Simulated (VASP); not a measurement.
Be2Ag:

```
Be Ag
1.0
    -0.01759    3.19861    3.17217
     3.07284    0.02535    3.12923
     3.10376    3.18658   -0.00557
Be Ag
4 2
Direct
  0.12539 0.12237 0.12371
  0.63111 0.12228 0.12474
  0.12570 0.12588 0.62507
  0.12261 0.62620 0.12559
  0.49631 0.50651 0.49976
  0.74888 0.74676 0.75113
```

The cell isn't the ideal one: cell sheared at random, sigma 0.01, atoms nudged by 0.01 Å.

```yaml
Program: VASP 6.6.1
Task: relaxation of cell and atoms
Functional: PBE
Potentials_or_basis: VASP PAW PBE potentials, release 64 (Be, Ag)
Cutoff: 600 eV
k_mesh: 7 × 7 × 7
Occupations: methfessel-paxton, width 0.1 eV
Spin: no spin polarisation
```

At the start: pressure 8.2 GPa; volume 10.35 Å³/atom.

**Question.** Where does the relaxation end?

**Answer.** Over 10 steps the energy falls by 18.3 meV/atom and the volume is 10.95 Å³/atom (+5.7 %); space group Fd-3m (No. 227, to 0.05 Å).

The path:
```csv
step,energy change (eV),largest force (eV/Å),pressure (GPa),volume (Å³)
1,0.0000,0.2675,8.20,62.11
2,-0.0954,0.0999,-2.33,66.99
3,-0.1023,0.1238,-0.36,65.91
4,-0.1071,0.0857,-0.16,65.78
5,-0.1095,0.0557,0.15,65.61
6,-0.1100,0.0191,-0.05,65.71
7,-0.1100,0.0122,-0.13,65.75
8,-0.1101,0.0104,0.05,65.66
9,-0.1101,0.0107,0.02,65.67
10,-0.1101,0.0047,0.02,65.68
```

Final structure:
```xyz
6
Lattice="0.0000 3.2023 3.2021 3.2023 -0.0002 3.2021 3.2022 3.2023 -0.0002" Properties=species:S:1:pos:R:3 pbc="T T T"
Be    0.7997    0.8015    0.8004
Be    0.8011    2.4021    2.4022
Be    2.4019    2.4018    0.8006
Be    2.4013    0.7996    2.4011
Ag    3.2023    3.2020    3.2018
Ag    4.8039    4.8029    4.8030
```

Run time: the PBE cell relaxation behind this (6 atoms in its input) took 17 min of wall time on one MPI rank of AMD EPYC 9R45 (Zen 5). Command: `mpirun -np 1 vasp_std > vasp.out`. The host was shared, so the time is rough.
